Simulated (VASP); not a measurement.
Runs of VASP 6.6.1 on GaBi. The cell holds a slab with vacuum, 6 atoms: a = 4.501 Å, b = 4.501 Å, c = 23.269 Å, α = 90.00°, β = 90.00°, γ = 120.00°. 

```tsv
task	level	potentials or basis	k mesh	gap on the mesh (eV)	largest force (eV/Å)	work function (eV)
band structure	PBE	VASP PAW PBE potentials, release 64 (Bi_d, Ga_d)	5 × 5 × 1	-	0.75	-
work function	revPBE	VASP PAW PBE potentials, release 64 (Bi_d, Ga_d)	5 × 5 × 1	none	0.76	(a)
work function	PBEsol	VASP PAW PBE potentials, release 64 (Bi_d, Ga_d)	5 × 5 × 1	none	0.70	3.70
work function	PBE	VASP PAW PBE potentials, release 64 (Bi_d, Ga_d)	7 × 7 × 1	none	(b)	3.66
work function	BLYP	VASP PAW PBE potentials, release 64 (Bi_d, Ga_d)	5 × 5 × 1	none	0.82	3.40
work function	RPBE	VASP PAW PBE potentials, release 64 (Bi_d, Ga_d)	5 × 5 × 1	none	0.77	3.49
work function	PBE	VASP PAW PBE potentials, release 64 (Bi_d, Ga_d)	5 × 5 × 1	none	0.75	3.62
work function	LDA	VASP PAW LDA potentials, release 64 (Bi_d, Ga_d)	5 × 5 × 1	none	0.69	3.91
```

Alike in all rows: no spin polarisation; cell as given; cutoff (eV) 520; smearing fermi-dirac 0.05 eV.

Estimate the missing entries.

(a) 3.50; (b) 0.65.

Caveats: spin-orbit coupling is left out, which moves the levels of the heavy elements; the PAW data sets were made with another functional, which shifts forces and pressure a little (some runs).

A k mesh can miss the band edges, and the runs leave out spin-orbit coupling on Bi, Ga.

A gap of «none» marks a metal or a gap under the smearing width.

Run times: 8 timed runs behind this took 5 to 23 min of wall time each (median 6.9 min), on one MPI rank of various AMD EPYC and Intel Xeon processors. Among them: PBE band structure, 23 min. Launch command: `mpirun -np 1 vasp_std > vasp.out`. The hosts were shared with other jobs, which can slow a run.
